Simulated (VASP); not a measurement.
# TiB4Mo: single point with PBEsol

TiB4Mo:

```
Ti B Mo
1.0
     3.05314    0.00000    0.00000
    -1.52657    2.64410    0.00000
     0.00000    0.00000    6.45059
Ti B Mo
1 4 1
Direct
  0.00000 0.00000 0.50000
  0.33333 0.66667 0.74380
  0.33333 0.66667 0.25620
  0.66667 0.33333 0.74380
  0.66667 0.33333 0.25620
  0.00000 0.00000 0.00000
```

```json
{"Program": "VASP 6.6.1", "Task": "single point", "Functional": "PBEsol", "Potentials or basis": "VASP PAW PBE potentials, release 64 (Ti_sv, B, Mo_sv)", "Cutoff": "520 eV", "k mesh": "8 × 8 × 4", "Occupations": "fermi-dirac, width 0.1 eV", "Spin": "no spin polarisation"}
```

The pressure is -6.5 GPa. The largest force is 0.061 eV/Å. The band gap on the k mesh is zero (band 19 reaches 12.06 eV, above the bottom of band 20 at 10.41 eV).

Forces on the atoms (eV/Å):
```
Ti   0.000  0.000  0.000
B    0.000  0.000  0.061
B    0.000  0.000 -0.061
B    0.000  0.000  0.061
B    0.000  0.000 -0.061
Mo   0.000  0.000  0.000
```

Stress tensor (GPa, compression positive):
```
-5.92  0.00  0.00
 0.00 -5.92  0.00
 0.00  0.00 -7.60
```

Levels at points of the mesh, in eV from the Fermi level:
| k point | band 17 | band 18 | band 19 | band 20 | band 21 | band 22 |
| --- | --- | --- | --- | --- | --- | --- |
| (0.00, 0.00, 0.00) | -1.83 | -1.47 | -1.47 | -0.94 | -0.94 | 0.83 |
| (0.50, 0.00, 0.00) | -3.75 | -3.59 | 0.14 | 1.42 | 1.55 | 2.37 |
| (0.00, 0.00, 0.50) | -1.54 | -1.42 | -1.42 | -0.07 | -0.02 | -0.02 |
| (0.50, 0.00, 0.50) | -3.66 | -3.22 | 0.47 | 0.99 | 1.44 | 1.66 |

Run time: 35 s on 1 thread of Intel Xeon 6975P-C (shared host), peak memory 0.19 GiB.

Caveat: the PAW data sets were made with another functional, which shifts forces and pressure a little.
